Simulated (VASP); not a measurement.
# BaSc (Pmma) in VASP: single point with PBEsol

Aim: the single point of BaSc with PBEsol.

All numbers are computed with VASP 6.6.1; they aren't measurements. Logs are shortened: lines on timing, memory, paths and dates and some standing lists are left out, and cuts for length are marked.

## 1. The cell of the first run

The structure is orthorhombic, space group Pmma (No. 51). The conventional cell has a = 6.422 Å, b = 3.754 Å, c = 6.142 Å, α = 90.00°, β = 90.00°, γ = 90.00°. Within 4.4 Å of Ba (site symmetry mm2) lie 8 Sc at 3.36 to 3.85 Å and 4 Ba at 3.75 to 4.08 Å. Sc (site symmetry mm2) has 8 Ba at 3.36 to 3.85 Å and 4 Sc at 3.75 Å within 4.4 Å.

## 2. Single point, PBEsol (Mg replaced by Ba, lengths x 1.143, strained)

The input, INCAR:

```
SYSTEM = BaSc
  ALGO = Normal
  EDIFF = 1E-6
  ENCUT = 520
  GGA = PS
  ISIF = 2
  ISMEAR = 0
  LASPH = .TRUE.
  LCHARG = .FALSE.
  LREAL = .FALSE.
  LWAVE = .FALSE.
  NBANDS = 29
  NELM = 100
  PREC = Accurate
  SIGMA = 0.1
```

The input, KPOINTS:

```
k-points
0
G
  4 6 4
  0 0 0
```

The input, POSCAR:

```
BaSc
1.0
    6.4217250675      0.0000000000      0.0000000000
    0.0000000000      3.7544650213      0.0000000000
    0.0000000000      0.0000000000      6.1424435541
Ba Sc
2 2
Direct
    0.7500000000      0.5000000000      0.7955049577
    0.2500000000      0.5000000000      0.2044950423
    0.7500000000      0.0000000000      0.3424485455
    0.2500000000      0.0000000000      0.6575514545
```

Potentials or basis: VASP PAW PBE potentials, release 64 (Ba_sv, Sc_sv).

Launch:

```bash
$ cat potpaw_PBE.64/Ba_sv/POTCAR potpaw_PBE.64/Sc_sv/POTCAR > POTCAR
$ mpirun -np 1 vasp_std > vasp.out
```

OUTCAR:

```text
SYSTEM = BaSc
   EDIFF = 1E-6
   ENCUT = 520
   GGA = PS
   ISIF = 2
   ISMEAR = 0
   LASPH = .TRUE.
   LREAL = .FALSE.
   NELM = 100
   PREC = Accurate

 ion  position               nearest neighbor table
   1  0.750  0.500  0.796-   3 3.36   3 3.36   4 3.81   4 3.81   4 3.81   4 3.81   3 3.85   3 3.85
                             2 4.08   2 4.08
   2  0.250  0.500  0.204-   4 3.36   4 3.36   3 3.81   3 3.81   3 3.81   3 3.81   4 3.85   4 3.85
                             1 4.08   1 4.08
   3  0.750  0.000  0.342-   1 3.36   1 3.36   2 3.81   2 3.81   2 3.81   2 3.81   1 3.85   1 3.85

   4  0.250  0.000  0.658-   2 3.36   2 3.36   1 3.81   1 3.81   1 3.81   1 3.81   2 3.85   2 3.85

  LATTYP: Found a simple orthorhombic cell.
 ALAT       =     3.7544650213
 B/A-ratio  =     1.6360369638
 C/A-ratio  =     1.7104234641

  Lattice vectors:

 A1 = (   0.0000000000,   3.7544650213,   0.0000000000)
 A2 = (   0.0000000000,   0.0000000000,   6.1424435541)
 A3 = (   6.4217250675,   0.0000000000,   0.0000000000)

Analysis of symmetry for initial positions (statically):
=====================================================================
 Subroutine PRICEL returns:
 Original cell was already a primitive cell.

 Routine SETGRP: Setting up the symmetry group for a
 simple orthorhombic supercell.

 Subroutine GETGRP returns: Found  8 space group operations
 (whereof  4 operations were pure point group operations)
 out of a pool of  8 trial point group operations.

The static configuration has the point symmetry C_2h.
 The point group associated with its full space group is D_2h.

Analysis of symmetry for dynamics (positions and initial velocities):
=====================================================================
 Subroutine PRICEL returns:
 Original cell was already a primitive cell.

 Routine SETGRP: Setting up the symmetry group for a
 simple orthorhombic supercell.

 Subroutine GETGRP returns: Found  8 space group operations
 (whereof  4 operations were pure point group operations)
 out of a pool of  8 trial point group operations.

The dynamic configuration has the point symmetry C_2h.
 The point group associated with its full space group is D_2h.

 Subroutine INISYM returns: Found  8 space group operations
 (whereof  4 operations are pure point group operations),
 and found     1 'primitive' translations

----------------------------------------------------------------------------------------

                                     Primitive cell

  volume of cell :     148.0952

  direct lattice vectors                    reciprocal lattice vectors
     6.421725067  0.000000000  0.000000000     0.155721397  0.000000000  0.000000000
     0.000000000  3.754465021  0.000000000     0.000000000  0.266349532  0.000000000
     0.000000000  0.000000000  6.142443554     0.000000000  0.000000000  0.162801659

  length of vectors
     6.421725067  3.754465021  6.142443554     0.155721397  0.266349532  0.162801659

  position of ions in fractional coordinates (direct lattice)
     0.750000000  0.500000000  0.795504958
     0.250000000  0.500000000  0.204495042
     0.750000000  0.000000000  0.342448545
     0.250000000  0.000000000  0.657551455

  ion indices of the primitive-cell ions
   primitive index   ion index
                 1           1
                 2           2
                 3           3
                 4           4

----------------------------------------------------------------------------------------

 KPOINTS: k-points

Automatic generation of k-mesh.
 Grid dimensions read from file:
 generate k-points for:    4    6    4

 Generating k-lattice:

  Cartesian coordinates                     Fractional coordinates (reciprocal lattice)
     0.038930349  0.000000000  0.000000000     0.250000000  0.000000000  0.000000000
     0.000000000  0.044391589  0.000000000     0.000000000  0.166666667  0.000000000
     0.000000000  0.000000000  0.040700415     0.000000000  0.000000000  0.250000000

  Length of vectors
     0.038930349  0.044391589  0.040700415

  Shift w.r.t. Gamma in fractional coordinates (k-lattice)
     0.000000000  0.000000000  0.000000000

 Subroutine IBZKPT returns following result:
 ===========================================

 Found     36 irreducible k-points:

 Following reciprocal coordinates:
            Coordinates               Weight
  0.000000  0.000000  0.000000      1.000000
  0.250000  0.000000  0.000000      2.000000
  0.500000  0.000000  0.000000      1.000000
  0.000000  0.166667  0.000000      2.000000
  0.250000  0.166667  0.000000      4.000000
  0.500000  0.166667  0.000000      2.000000
[... 16 lines left out ...]
  0.250000  0.500000  0.250000      4.000000
  0.500000  0.500000  0.250000      2.000000
 [... further k-points ...]
   k-points           NKPTS =     36   k-points in BZ     NKDIM =     36   number of bands    NBANDS=     29
   number of dos      NEDOS =    301   number of ions     NIONS =      4
   total plane-waves  NPLWV =  64512
   dimension x,y,z NGX =    48 NGY =   28 NGZ =   48
   dimension x,y,z NGXF=    96 NGYF=   56 NGZF=   96
   ions per type =               2   2
   NGX,Y,Z   is equivalent  to a cutoff of  12.43, 12.40, 12.99 a.u.
   NGXF,Y,Z  is equivalent  to a cutoff of  24.85, 24.80, 25.98 a.u.
 SYSTEM =  BaSc
   PREC   = accura    normal or accurate (medium, high low for compatibility)
   ISTART =      0    job   : 0-new  1-cont  2-samecut
   ICHARG =      2    charge: 1-file 2-atom 10-const
   ISPIN  =      1    spin polarized calculation?
   LNONCOLLINEAR =      F non collinear calculations
   LSORBIT =      F    spin-orbit coupling
   LASPH  =      T    aspherical Exc in radial PAW
   ENCUT  =  520.0 eV  38.22 Ry    6.18 a.u.  11.94  6.98 11.42*2*pi/ulx,y,z
   NELM   =    100;   NELMIN=  2; NELMDL= -5     # of ELM steps
   EDIFF  = 0.1E-05   stopping-criterion for ELM
   LREAL  =      F    real-space projection
[... 7 lines left out ...]
   TEBEG  =    0.0;   TEEND  =   0.0 temperature during run
   PSTRESS=    0.0 pullay stress
   NELECT =      42.0000    total number of electrons
   NUPDOWN=      -1.0000    fix difference up-down
   EMIN   =  10.00;   EMAX   =-10.00  energy-range for DOS
   EFERMI =   0.00;   METHOD = LEGACY
   ISMEAR =     0;   SIGMA  =   0.10  broadening in eV -4-tet -1-fermi 0-gaus
   EFERMI_NEDOS =   21; number of points for ismear=-14 and -15
   IALGO  =     38    algorithm
   IMIX   =      4    mixing-type and parameters
     AMIX     =   0.40;   BMIX     =  1.00
     AMIX_MAG =   1.60;   BMIX_MAG =  1.00
  volume/ion in A,a.u.               =      37.02       249.85
  Fermi-wavevector in a.u.,A,eV,Ry     =   1.075584  2.032559 15.740317  1.156881
  Thomas-Fermi vector in A             =   2.211444
   LORBIT       =      0    0 simple, 1 ext, 2 COOP (PROOUT), +10 PAW based schemes
   GGA     = PS    functional components
   LHFCALC =     F    Hartree Fock is set to
   AEXX    =    0.0000 exact exchange contribution
   IVDW    =     0    specifies the selected vdW correction
   LEPSILON=     F    determine dielectric tensor
   LRPA    =     F    only Hartree local field effects (RPA)
 non-spin polarized calculation
 Gauss-broadening in eV      SIGMA  =   0.10
  energy-cutoff  :      520.00
  volume of cell :      148.10
 maximum number of plane-waves:      4024
 NGX is ok and might be reduce to    48
   NGX = 23   NGY = 13   NGZ = 23

 number of electron      42.0000007 magnetization

 Free energy of the ion-electron system (eV)
  ---------------------------------------------------
  ext. energy  EPLUGINS =         0.00000000
  ---------------------------------------------------
  free energy    TOTEN  =       -15.65661726 eV

  energy without entropy =      -15.62023165  energy(sigma->0) =      -15.63842445

 E-fermi :   2.6643     XC(G=0):  -8.9363

 val. band max:        2.6537461194   @ k =   0.2500   0.1667   0.5000
 cond. band min:       2.6676814477   @ k =   0.2500   0.5000   0.5000
 fundamental gap:      0.0139353283
 Fermi energy:         2.6642701545

 k-point     1 :       0.0000    0.0000    0.0000
  band No.  band energies     occupation
      1     -47.3695      2.00000
      2     -47.3663      2.00000
      3     -26.1541      2.00000
      4     -26.1470      2.00000
      5     -26.0655      2.00000
      6     -26.0293      2.00000
[... 21 lines left out ...]
     28       3.9660      0.00000
     29       4.3637      0.00000

 k-point     2 :       0.2500    0.0000    0.0000
  band No.  band energies     occupation
      1     -47.3690      2.00000
      2     -47.3667      2.00000
      3     -26.1539      2.00000
      4     -26.1494      2.00000
      5     -26.0599      2.00000
      6     -26.0349      2.00000
[... 21 lines left out ...]
     28       4.0302      0.00000
     29       4.6063      0.00000

 k-point     3 :       0.5000    0.0000    0.0000
  band No.  band energies     occupation
      1     -47.3679      2.00000
      2     -47.3679      2.00000
      3     -26.1527      2.00000
      4     -26.1527      2.00000
      5     -26.0475      2.00000
      6     -26.0475      2.00000
[... 21 lines left out ...]
     28       4.3524      0.00000
     29       4.3802      0.00000

 k-point     4 :       0.0000    0.1667    0.0000
  band No.  band energies     occupation
      1     -47.3687      2.00000
      2     -47.3655      2.00000
      3     -26.1519      2.00000
      4     -26.1441      2.00000
      5     -26.0641      2.00000
      6     -26.0282      2.00000
[... 21 lines left out ...]
     28       4.0765      0.00000
     29       4.1522      0.00000

 k-point     5 :       0.2500    0.1667    0.0000
  band No.  band energies     occupation
      1     -47.3682      2.00000
      2     -47.3660      2.00000
      3     -26.1516      2.00000
      4     -26.1465      2.00000
      5     -26.0585      2.00000
      6     -26.0337      2.00000
[... 21 lines left out ...]
     28       4.2830      0.00000
     29       4.3015      0.00000
[... 510 lines left out ...]
     28       3.7116      0.00000
     29       4.4985      0.00000

 k-point    22 :       0.0000    0.5000    0.2500
  band No.  band energies     occupation
      1     -47.3664      2.00000
      2     -47.3632      2.00000
      3     -26.1453      2.00000
      4     -26.1359      2.00000
      5     -26.0600      2.00000
      6     -26.0597      2.00000
[... 21 lines left out ...]
     28       3.8547      0.00000
     29       3.9070      0.00000

 k-point    23 :       0.2500    0.5000    0.2500
  band No.  band energies     occupation
      1     -47.3659      2.00000
      2     -47.3637      2.00000
      3     -26.1446      2.00000
      4     -26.1382      2.00000
      5     -26.0575      2.00000
      6     -26.0541      2.00000
[... 21 lines left out ...]
     28       3.9927      0.00000
     29       4.2068      0.00000

 k-point    24 :       0.5000    0.5000    0.2500
  band No.  band energies     occupation
      1     -47.3648      2.00000
      2     -47.3648      2.00000
      3     -26.1421      2.00000
      4     -26.1421      2.00000
      5     -26.0528      2.00000
      6     -26.0528      2.00000
[... 21 lines left out ...]
     28       3.9326      0.00000
     29       4.6439      0.00000

 [... further k-points ...]

------------------------ aborting loop because EDIFF is reached ----------------------------------------

  FORCE on cell =-STRESS in cart. coord.  units (eV):
  Direction    XX          YY          ZZ          XY          YZ          ZX
  --------------------------------------------------------------------------------------
  -------------------------------------------------------------------------------------
  Total       -3.2834759      0.7275597      1.6680041      0.0000000      0.0000000      0.0000000
  in kB      -35.5224960      7.8711517     18.0454095      0.0000000      0.0000000      0.0000000
  external PRESSURE =      -3.2019783 kB  Pullay stress =       0.0000000 kB

 VOLUME and BASIS-vectors are now :
 -----------------------------------------------------------------------------
  energy-cutoff  :      520.00
  volume of cell :      148.10
      direct lattice vectors                 reciprocal lattice vectors
     6.421725067  0.000000000  0.000000000     0.155721397  0.000000000  0.000000000
     0.000000000  3.754465021  0.000000000     0.000000000  0.266349532  0.000000000
     0.000000000  0.000000000  6.142443554     0.000000000  0.000000000  0.162801659

 POSITION                                       TOTAL-FORCE (eV/Angst)
 -----------------------------------------------------------------------------------
      4.81629      1.87723      4.88634        -0.000000      0.000000      0.536371
      1.60543      1.87723      1.25610        -0.000000      0.000000     -0.536371
      4.81629      0.00000      2.10347        -0.000000      0.000000     -0.319565
      1.60543      0.00000      4.03897         0.000000      0.000000      0.319565
 -----------------------------------------------------------------------------------
    total drift:                               -0.000000     -0.000000      0.000000

  FREE ENERGIE OF THE ION-ELECTRON SYSTEM (eV)
  ---------------------------------------------------
  free  energy   TOTEN  =       -15.6566172554 eV

  energy  without entropy=      -15.6202316544  energy(sigma->0) =      -15.63842445
```

It took 78 s on 1 thread of AMD EPYC 9R45 (Zen 5), shared host; peak memory 0.29 GiB.

Results:

```
Free energy            : -15.6566 eV
Pressure               : -0.3 GPa
Largest force          : 0.536 eV/Å
Band gap on the k mesh : zero (bands 21 and 22 overlap by 0.49 eV)
```

Forces in eV/Å, atoms in the order of the input:
```
Ba   0.000  0.000  0.536
Ba   0.000  0.000 -0.536
Sc   0.000  0.000 -0.320
Sc   0.000  0.000  0.320
```

Stress tensor (GPa, compression positive):
```
-3.55  0.00  0.00
 0.00  0.79  0.00
 0.00  0.00  1.80
```

Caveat: the cell differs from its parent crystal (Mg replaced by Ba, lengths x 1.143, strained); the PAW data sets were made with another functional, which shifts forces and pressure a little; spin-orbit coupling is left out, which moves the levels of the heavy elements.
